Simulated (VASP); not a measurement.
Input of a VASP 6.6.1 run:

File INCAR:

```
SYSTEM = Al3H
ALGO = Normal
DIPOL = 0.5 0.5 0.350
EDIFF = 1E-6
EDIFFG = -0.025
ENCUT = 520
GGA = PE
IBRION = 2
IDIPOL = 3
ISIF = 2
ISMEAR = 0
LASPH = .TRUE.
LCHARG = .FALSE.
LDIPOL = .TRUE.
LREAL = .FALSE.
LWAVE = .FALSE.
NELM = 60
NSW = 36
PREC = Accurate
SIGMA = 0.1
```

The input KPOINTS:

```
k-points
0
G
  9 9 1
  0 0 0
```

POSCAR

```
Al3H
1.0
    2.8567582918      0.0000000000      0.0000000000
   -1.4283791459      2.4740252532      0.0000000000
    0.0000000000      0.0000000000     20.1013782055
Al H
3 1
Selective dynamics
Direct
    0.6666666667      0.3333333333      0.1989913308  F F F
    0.3333333333      0.6666666667      0.3134471548  F F F
    0.0000000000      0.0000000000      0.4278999240  F F F
    0.0000000000      0.5000000000      0.4608627180  F F T
```

Potentials or basis: VASP PAW PBE potentials, release 64 (Al, H).

Run with:

```console
$ cat potpaw_PBE.64/Al/POTCAR potpaw_PBE.64/H/POTCAR > POTCAR
$ mpirun -np 1 vasp_std > vasp.out
```

**Question.** Estimate the energy gained by relaxing.

**Answer.** 121.9 meV/atom.

**Question.** What does it give for the band gap on the k mesh?

**Answer.** Zero (band 5 reaches 1.56 eV, above the bottom of band 6 at -0.71 eV).

The path:
```tsv
step	energy change (eV)	largest force on free atoms (eV/Å)	pressure (GPa)
1	0.0000	2.1385	2.47
2	-0.1979	1.6863	1.88
3	-0.4806	0.2474	0.27
4	-0.4875	0.0292	0.03
5	-0.4876	0.0079	-0.02
```

Time and hardware: the PBE relaxation behind this (4 atoms in its input) took 4.8 min of wall time on one MPI rank of Intel Xeon 8259CL. The host was shared with other jobs.
